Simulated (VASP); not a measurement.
# Nb2SnC (P6_3/mmc) in VASP: further runs, part 2 of 2

VASP 6.6.1. The steps go on from the part before.

## Step 3: Single point, PBEsol

This run uses another cell than the first one, of 15.42 Å³/atom.

INCAR reads:

```
ALGO = Normal ; EDIFF = 1E-6
ENCUT = 520 ; GGA = PS
ISIF = 2 ; ISMEAR = 0
LASPH = T ; LCHARG = F
LREAL = F ; LWAVE = F
NBANDS = 54 ; NELM = 80
PREC = Accurate ; SIGMA = 0.01
```

KPOINTS reads:

```
k-points
0
Gamma
  9 9 2
```

POSCAR reads:

```
Nb2SnC
1.0
    3.2388368578      0.0000000000      0.0000000000
   -1.6194134965      2.8049117758      0.0000000000
    0.0000000000      0.0000000000     13.5825248915
Nb Sn C
4 2 2
Direct
    0.3333333333      0.6666666667      0.0833200000
    0.3333333333      0.6666666667      0.4166800000
    0.6666666667      0.3333333333      0.5833200000
    0.6666666667      0.3333333333      0.9166800000
    0.3333333333      0.6666666667      0.7500000000
    0.6666666667      0.3333333333      0.2500000000
    0.0000000000      0.0000000000      0.0000000000
    0.0000000000      0.0000000000      0.5000000000
```

Potentials or basis: VASP PAW PBE potentials, release 64 (Nb_sv, Sn_d, C).

Run with:

```
> cat potpaw_PBE.64/Nb_sv/POTCAR potpaw_PBE.64/Sn_d/POTCAR potpaw_PBE.64/C/POTCAR > POTCAR
> mpirun -np 1 vasp_std > vasp.out
```

OUTCAR:

```text
EDIFF = 1E-6
   ENCUT = 520
   GGA = PS
   ISIF = 2
   ISMEAR = 0
   LASPH = T
   LREAL = F
   NELM = 80
   PREC = Accurate

 ion  position               nearest neighbor table
   1  0.333  0.667  0.083-   7 2.19   7 2.19   7 2.19   4 2.94   4 2.94   4 2.94   6 2.94   6 2.94
                             6 2.94
   2  0.333  0.667  0.417-   8 2.19   8 2.19   8 2.19   3 2.94   3 2.94   3 2.94   6 2.94   6 2.94
                             6 2.94
   3  0.667  0.333  0.583-   8 2.19   8 2.19   8 2.19   2 2.94   2 2.94   2 2.94   5 2.94   5 2.94
                             5 2.94
   4  0.667  0.333  0.917-   7 2.19   7 2.19   7 2.19   1 2.94   1 2.94   1 2.94   5 2.94   5 2.94
                             5 2.94
   5  0.333  0.667  0.750-   3 2.94   4 2.94   3 2.94   4 2.94   3 2.94   4 2.94
   6  0.667  0.333  0.250-   1 2.94   2 2.94   1 2.94   2 2.94   1 2.94   2 2.94
   7  0.000  0.000  0.000-   1 2.19   4 2.19   4 2.19   1 2.19   4 2.19   1 2.19
   8  0.000  0.000  0.500-   2 2.19   3 2.19   3 2.19   2 2.19   3 2.19   2 2.19

  LATTYP: Found a hexagonal cell.
 ALAT       =     3.2388368578
 C/A-ratio  =     4.1936428069

  Lattice vectors:

 A1 = (   3.2388368578,   0.0000000000,   0.0000000000)
 A2 = (  -1.6194134965,   2.8049117758,   0.0000000000)
 A3 = (   0.0000000000,   0.0000000000,  13.5825248915)

Analysis of symmetry for initial positions (statically):
=====================================================================
 Subroutine PRICEL returns:
 Original cell was already a primitive cell.

 Routine SETGRP: Setting up the symmetry group for a
 hexagonal supercell.

 Subroutine GETGRP returns: Found 24 space group operations
 (whereof 12 operations were pure point group operations)
 out of a pool of 24 trial point group operations.

The static configuration has the point symmetry D_3d.
 The point group associated with its full space group is D_6h.

Analysis of symmetry for dynamics (positions and initial velocities):
=====================================================================
 Subroutine PRICEL returns:
 Original cell was already a primitive cell.

 Routine SETGRP: Setting up the symmetry group for a
 hexagonal supercell.

 Subroutine GETGRP returns: Found 24 space group operations
 (whereof 12 operations were pure point group operations)
 out of a pool of 24 trial point group operations.

The dynamic configuration has the point symmetry D_3d.
 The point group associated with its full space group is D_6h.

 Subroutine INISYM returns: Found 24 space group operations
 (whereof 12 operations are pure point group operations),
 and found     1 'primitive' translations

----------------------------------------------------------------------------------------

                                     Primitive cell

  volume of cell :     123.3925

  direct lattice vectors                    reciprocal lattice vectors
     3.238836858  0.000000000  0.000000000     0.308752816  0.178258183  0.000000000
    -1.619413496  2.804911776  0.000000000     0.000000000  0.356517452  0.000000000
     0.000000000  0.000000000 13.582524892     0.000000000  0.000000000  0.073624014

  length of vectors
     3.238836858  3.238831601 13.582524892     0.356516874  0.356517452  0.073624014

  position of ions in fractional coordinates (direct lattice)
     0.333333333  0.666666667  0.083320000
     0.333333333  0.666666667  0.416680000
[... 68 lines left out ...]
  0.333333  0.222222  0.500000     12.000000
  0.333333  0.333333  0.500000      2.000000
   k-points           NKPTS =     24   k-points in BZ     NKDIM =     24   number of bands    NBANDS=     54
   number of dos      NEDOS =    301   number of ions     NIONS =      8
   total plane-waves  NPLWV =  62208
   dimension x,y,z NGX =    24 NGY =   24 NGZ =  108
   dimension x,y,z NGXF=    48 NGYF=   48 NGZF=  216
   ions per type =               4   2   2
   NGX,Y,Z   is equivalent  to a cutoff of  12.32, 12.32, 13.22 a.u.
   NGXF,Y,Z  is equivalent  to a cutoff of  24.64, 24.64, 26.44 a.u.
 SYSTEM =  unknown system
   PREC   = accura    normal or accurate (medium, high low for compatibility)
   ISTART =      0    job   : 0-new  1-cont  2-samecut
   ICHARG =      2    charge: 1-file 2-atom 10-const
   ISPIN  =      1    spin polarized calculation?
   LNONCOLLINEAR =      F non collinear calculations
   LSORBIT =      F    spin-orbit coupling
   LASPH  =      T    aspherical Exc in radial PAW
   ENCUT  =  520.0 eV  38.22 Ry    6.18 a.u.   6.02  6.02 25.25*2*pi/ulx,y,z
   NELM   =     80;   NELMIN=  2; NELMDL= -5     # of ELM steps
   EDIFF  = 0.1E-05   stopping-criterion for ELM
   LREAL  =      F    real-space projection
   EDIFFG = 0.1E-04   stopping-criterion for IOM
   NSW    =      0    number of steps for IOM
   IBRION =     -1    ionic relax: 0-MD 1-quasi-New 2-CG
   NFREE  =      0    steps in history (QN), initial steepest desc. (CG)
   ISIF   =      2    stress and relaxation
   ISYM   =      2    0-nonsym 1-usesym 2-fastsym
   POTIM  = 0.5000    time-step for ionic-motion
   TEBEG  =    0.0;   TEEND  =   0.0 temperature during run
   PSTRESS=    0.0 pullay stress
   NELECT =      88.0000    total number of electrons
   NUPDOWN=      -1.0000    fix difference up-down
   EMIN   =  10.00;   EMAX   =-10.00  energy-range for DOS
   EFERMI =   0.00;   METHOD = LEGACY
   ISMEAR =     0;   SIGMA  =   0.01  broadening in eV -4-tet -1-fermi 0-gaus
   EFERMI_NEDOS =   21; number of points for ismear=-14 and -15
   IALGO  =     38    algorithm
   IMIX   =      4    mixing-type and parameters
     AMIX     =   0.40;   BMIX     =  1.00
     AMIX_MAG =   1.60;   BMIX_MAG =  1.00
  volume/ion in A,a.u.               =      15.42       104.09
  Fermi-wavevector in a.u.,A,eV,Ry     =   1.462647  2.764002 29.107428  2.139336
  Thomas-Fermi vector in A             =   2.578835
   LORBIT       =      0    0 simple, 1 ext, 2 COOP (PROOUT), +10 PAW based schemes
   GGA     = PS    functional components
   LHFCALC =     F    Hartree Fock is set to
   AEXX    =    0.0000 exact exchange contribution
   IVDW    =     0    specifies the selected vdW correction
   LEPSILON=     F    determine dielectric tensor
   LRPA    =     F    only Hartree local field effects (RPA)
 non-spin polarized calculation
 Gauss-broadening in eV      SIGMA  =   0.01
  energy-cutoff  :      520.00
  volume of cell :      123.39
 maximum number of plane-waves:      3372
   NGX = 13   NGY = 13   NGZ = 51

 number of electron      88.0000008 magnetization

 Free energy of the ion-electron system (eV)
  ---------------------------------------------------
  ext. energy  EPLUGINS =         0.00000000
  ---------------------------------------------------
  free energy    TOTEN  =       -75.81927696 eV

  energy without entropy =      -75.81924693  energy(sigma->0) =      -75.81926194

 E-fermi :  11.7135     XC(G=0): -12.4923

 val. band max:       11.6971302804   @ k =   0.1111   0.1111   0.0000
 cond. band min:      11.7316136432   @ k =   0.4444   0.1111   0.5000
 fundamental gap:      0.0344833629
 Fermi energy:        11.7134862517

 k-point     1 :       0.0000    0.0000    0.0000
  band No.  band energies     occupation
      1     -43.3985      2.00000
      2     -43.3982      2.00000
      3     -43.2713      2.00000
      4     -43.2711      2.00000
      5     -19.9302      2.00000
      6     -19.9205      2.00000
[... 1357 lines left out ...]
     53      15.0509      0.00000
     54      15.0512      0.00000

------------------------ aborting loop because EDIFF is reached ----------------------------------------

  FORCE on cell =-STRESS in cart. coord.  units (eV):
  Direction    XX          YY          ZZ          XY          YZ          ZX
  --------------------------------------------------------------------------------------
  -------------------------------------------------------------------------------------
  Total        0.2782294      0.2782287      2.1764542      0.0000005      0.0000000      0.0000000
  in kB        3.6126407      3.6126324     28.2599456      0.0000064      0.0000000      0.0000000
  external PRESSURE =      11.8284062 kB  Pullay stress =       0.0000000 kB

 VOLUME and BASIS-vectors are now :
 -----------------------------------------------------------------------------
  energy-cutoff  :      520.00
  volume of cell :      123.39
      direct lattice vectors                 reciprocal lattice vectors
     3.238836858  0.000000000  0.000000000     0.308752816  0.178258183  0.000000000
    -1.619413496  2.804911776  0.000000000     0.000000000  0.356517452  0.000000000
     0.000000000  0.000000000 13.582524892     0.000000000  0.000000000  0.073624014

 POSITION                                       TOTAL-FORCE (eV/Angst)
 -----------------------------------------------------------------------------------
      0.00000      1.86994      1.13170         0.000000      0.000000     -0.259477
      0.00000      1.86994      5.65957         0.000000      0.000000      0.259477
      1.61942      0.93497      7.92296         0.000000      0.000000     -0.259477
      1.61942      0.93497     12.45083        -0.000000     -0.000000      0.259477
      0.00000      1.86994     10.18689         0.000000     -0.000000     -0.000000
      1.61942      0.93497      3.39563        -0.000000      0.000000     -0.000000
      0.00000      0.00000      0.00000        -0.000000      0.000000     -0.000000
      0.00000      0.00000      6.79126        -0.000000      0.000000     -0.000000
 -----------------------------------------------------------------------------------
    total drift:                               -0.000000      0.000000     -0.000000

  FREE ENERGIE OF THE ION-ELECTRON SYSTEM (eV)
  ---------------------------------------------------
  free  energy   TOTEN  =       -75.8192769563 eV

  energy  without entropy=      -75.8192469283  energy(sigma->0) =      -75.81926194
```

Wall time 2.2 min (1 thread of Intel Xeon Platinum 8488C (Sapphire Rapids), shared host); peak memory 0.31 GiB.

Results:

```yaml
Free_energy: -75.8193 eV
Pressure: 1.2 GPa
Largest_force: 0.259 eV/Å
Band_gap_on_the_k_mesh: zero (bands 44 and 45 overlap by 1.45 eV)
```

Forces on the atoms (eV/Å):
```
Nb   0.000  0.000 -0.259
Nb   0.000  0.000  0.259
Nb   0.000  0.000 -0.259
Nb   0.000  0.000  0.259
Sn   0.000  0.000  0.000
Sn   0.000  0.000  0.000
C    0.000  0.000  0.000
C    0.000  0.000  0.000
```

Stress tensor (GPa, compression positive):
```
0.36 0.00 0.00
0.00 0.36 0.00
0.00 0.00 2.83
```

Caveat: the PAW data sets were made with another functional, which shifts forces and pressure a little; spin-orbit coupling is left out, which moves the levels of the heavy elements.

## Step 4: Single point, PBEsol

This run uses another cell than the first one, of 15.75 Å³/atom.

INCAR reads:

```
  ALGO = Normal
  EDIFF = 1E-6
  ENCUT = 520
  GGA = PS
  ISIF = 2
  ISMEAR = 0
  LASPH = True
  LCHARG = True
  LELF = True
  LREAL = False
  LVHAR = True
  LWAVE = False
  NBANDS = 54
  NELM = 100
  PREC = Accurate
  SIGMA = 0.01
```

KPOINTS is that of step 3.

Changes to POSCAR since step 3:

```diff
@@ -2,5 +2,5 @@
 1.0
-    3.2388368578      0.0000000000      0.0000000000
-   -1.6194134965      2.8049117758      0.0000000000
-    0.0000000000      0.0000000000     13.5825248915
+    3.2611743696      0.0000000000      0.0000000000
+   -1.6305822184      2.8242566062      0.0000000000
+    0.0000000000      0.0000000000     13.6762004371
 Nb Sn C
```

Run with:

```
> cat potpaw_PBE.64/Nb_sv/POTCAR potpaw_PBE.64/Sn_d/POTCAR potpaw_PBE.64/C/POTCAR > POTCAR
> mpirun -np 1 vasp_std > vasp.out
```

Run time: 2.3 min. Hardware: 1 thread of Intel Xeon Platinum 8488C (Sapphire Rapids), shared host; peak memory 0.31 GiB.

It converged, with:

* Free energy: -75.8060 eV
* Pressure: -3.0 GPa
* Largest force: 0.473 eV/Å
* Band gap on the k mesh: zero (bands 44 and 45 overlap by 1.42 eV)

Forces in eV/Å, atoms in the order of the input:
```
Nb   0.000  0.000 -0.473
Nb   0.000  0.000  0.473
Nb   0.000  0.000 -0.473
Nb   0.000  0.000  0.473
Sn   0.000  0.000  0.000
Sn   0.000  0.000  0.000
C    0.000  0.000  0.000
C    0.000  0.000  0.000
```

Stress tensor (GPa, compression positive):
```
-3.70  0.00  0.00
 0.00 -3.70  0.00
 0.00  0.00 -1.58
```

Levels at points of the mesh, in eV from the Fermi level:
| k point | band 40 | band 41 | band 42 | band 43 | band 44 | band 45 | band 46 | band 47 | band 48 | band 49 |
| --- | --- | --- | --- | --- | --- | --- | --- | --- | --- | --- |
| (0.00, 0.00, 0.00) | -0.80 | -0.78 | -0.78 | -0.56 | -0.31 | 0.55 | 0.55 | 0.83 | 0.83 | 2.04 |
| (0.00, 0.00, 0.50) | -0.79 | -0.79 | -0.79 | -0.42 | -0.42 | 0.68 | 0.68 | 0.68 | 0.68 | 2.06 |

Caveat: the PAW data sets were made with another functional, which shifts forces and pressure a little; spin-orbit coupling is left out, which moves the levels of the heavy elements.

## Step 5: Single point, PBEsol

This run uses another cell than the first one, of 16.07 Å³/atom.

INCAR reads:

```
PREC = Accurate ; ENCUT = 520
EDIFF = 1E-6 ; ISMEAR = 0
SIGMA = 0.01 ; LREAL = False
LASPH = True ; NELM = 60
ALGO = Normal ; ISIF = 2
LWAVE = False ; LCHARG = True
GGA = PS ; LELF = True
LVHAR = True ; NBANDS = 54
```

KPOINTS reads:

```
Automatic mesh
0
Gamma
  9 9 2
```

Changes to POSCAR since step 4:

```diff
@@ -2,5 +2,5 @@
 1.0
-    3.2611743696      0.0000000000      0.0000000000
-   -1.6305822184      2.8242566062      0.0000000000
-    0.0000000000      0.0000000000     13.6762004371
+    3.2832100000      0.0000000000      0.0000000000
+   -1.6416000000      2.8433400000      0.0000000000
+    0.0000000000      0.0000000000     13.7686100000
 Nb Sn C
```

Run with:

```
> cat potpaw_PBE.64/Nb_sv/POTCAR potpaw_PBE.64/Sn_d/POTCAR potpaw_PBE.64/C/POTCAR > POTCAR
> mpirun -np 1 vasp_std > vasp.out
```

It took 2.2 min on 1 thread of Intel Xeon Platinum 8488C (Sapphire Rapids), shared host; peak memory 0.32 GiB.

It converged, with:

```yaml
Free_energy: -75.7290 eV
Pressure: -6.7 GPa
Largest_force: 0.671 eV/Å
Band_gap_on_the_k_mesh: zero (bands 44 and 45 overlap by 1.40 eV)
```

Forces on the atoms (eV/Å):
```
Nb   0.000  0.000 -0.671
Nb   0.000  0.000  0.671
Nb   0.000  0.000 -0.671
Nb   0.000  0.000  0.671
Sn   0.000  0.000  0.000
Sn   0.000  0.000  0.000
C    0.000  0.000  0.000
C    0.000  0.000  0.000
```

Stress tensor (GPa, compression positive):
```
-7.33  0.00  0.00
 0.00 -7.33  0.00
 0.00  0.00 -5.53
```

Levels at points of the mesh, in eV from the Fermi level:
```
           k point  band 41  band 42  band 43  band 44  band 45  band 46  band 47  band 48
(0.00, 0.00, 0.00)    -0.76    -0.76    -0.55    -0.30     0.53     0.53     0.80     0.80
(0.00, 0.00, 0.50)    -0.77    -0.77    -0.41    -0.41     0.66     0.66     0.66     0.66
```

Caveat: the cell stands under tension; the PAW data sets were made with another functional, which shifts forces and pressure a little; spin-orbit coupling is left out, which moves the levels of the heavy elements.

## Step 6: Single point, PBEsol

This run uses another cell than the first one, of 16.39 Å³/atom.

INCAR reads:

```
SYSTEM = Nb2SnC
ALGO     = Normal         ! electronic algorithm
EDIFF    = 1E-6           ! SCF threshold, eV
ENCUT    = 520            ! plane-wave cutoff, eV
GGA      = PS             ! functional
ISIF     = 2              ! what is computed and relaxed
ISMEAR   = 0              ! smearing method
LASPH    = .TRUE.         ! aspherical terms in the spheres
LCHARG   = .FALSE.        ! write CHGCAR
LREAL    = .FALSE.        ! projectors in reciprocal space
LWAVE    = .FALSE.        ! write WAVECAR
NBANDS   = 54             ! bands
NELM     = 80             ! most SCF steps
PREC     = Accurate       ! precision mode
SIGMA    = 0.01           ! smearing width, eV
```

KPOINTS reads:

```
k-points
0
G
  9 9 2
  0 0 0
```

Changes to POSCAR since step 5:

```diff
@@ -2,5 +2,5 @@
 1.0
-    3.2832100000      0.0000000000      0.0000000000
-   -1.6416000000      2.8433400000      0.0000000000
-    0.0000000000      0.0000000000     13.7686100000
+    3.3049537463      0.0000000000      0.0000000000
+   -1.6524718400      2.8621706150      0.0000000000
+    0.0000000000      0.0000000000     13.8597955051
 Nb Sn C
```

Potentials or basis: VASP PAW PBE potentials, release 64 (Nb_sv, Sn_d, C).

Run with:

```
> cat potpaw_PBE.64/Nb_sv/POTCAR potpaw_PBE.64/Sn_d/POTCAR potpaw_PBE.64/C/POTCAR > POTCAR
> mpirun -np 1 vasp_std > vasp.out
```

Wall time 2.9 min (1 thread of Intel Xeon Platinum 8488C (Sapphire Rapids), shared host); peak memory 0.34 GiB.

Results (log left out):

```yaml
Free_energy: -75.5954 eV
Pressure: -10.1 GPa
Largest_force: 0.856 eV/Å
Band_gap_on_the_k_mesh: zero (bands 44 and 45 overlap by 1.37 eV)
```

Forces in eV/Å, atoms in the order of the input:
```
Nb   0.000  0.000 -0.856
Nb   0.000  0.000  0.856
Nb   0.000  0.000 -0.856
Nb   0.000  0.000  0.856
Sn   0.000  0.000  0.000
Sn   0.000  0.000  0.000
C    0.000  0.000  0.000
C    0.000  0.000  0.000
```

Stress tensor (GPa, compression positive):
```
-10.57   0.00   0.00
  0.00 -10.57   0.00
  0.00   0.00  -9.07
```

Levels at points of the mesh, in eV from the Fermi level:
| k point | band 42 | band 43 | band 44 | band 45 | band 46 | band 47 |
| --- | --- | --- | --- | --- | --- | --- |
| (0.00, 0.00, 0.00) | -0.74 | -0.54 | -0.29 | 0.51 | 0.51 | 0.78 |
| (0.00, 0.00, 0.50) | -0.75 | -0.40 | -0.40 | 0.64 | 0.64 | 0.64 |

Caveat: the cell stands under tension; the PAW data sets were made with another functional, which shifts forces and pressure a little; spin-orbit coupling is left out, which moves the levels of the heavy elements.

## Step 7: Overview

| cell | gap on the mesh (eV) | pressure (GPa) | largest force (eV/Å) |
| --- | --- | --- | --- |
| a = 3.216, b = 3.216, c = 13.488 Å, angles 90.0, 90.0, 120.0°, 8 atoms | none | 5.8 | 0.03 |
| a = 3.239, b = 3.239, c = 13.583 Å, angles 90.0, 90.0, 120.0°, 8 atoms | none | 1.2 | 0.26 |
| a = 3.261, b = 3.261, c = 13.676 Å, angles 90.0, 90.0, 120.0°, 8 atoms | none | -3.0 | 0.47 |
| a = 3.283, b = 3.283, c = 13.769 Å, angles 90.0, 90.0, 120.0°, 8 atoms | none | -6.7 | 0.67 |
| a = 3.305, b = 3.305, c = 13.860 Å, angles 90.0, 90.0, 120.0°, 8 atoms | none | -10.1 | 0.86 |

Alike in all rows: task single point; level PBEsol; potentials or basis VASP PAW PBE potentials, release 64 (Nb_sv, Sn_d, C); no spin polarisation; k mesh 9 × 9 × 2; cutoff (eV) 520; smearing gaussian 0.01 eV.

Caveats: the PAW data sets were made with another functional, which shifts forces and pressure a little; spin-orbit coupling is left out, which moves the levels of the heavy elements; the cell stands under tension (at least some runs); the cell stands under pressure (at least some runs).

Absolute energies hang on the potentials; compare differences alone.

The gap in the log of VASP goes by the Fermi energy; the results here count the filled bands.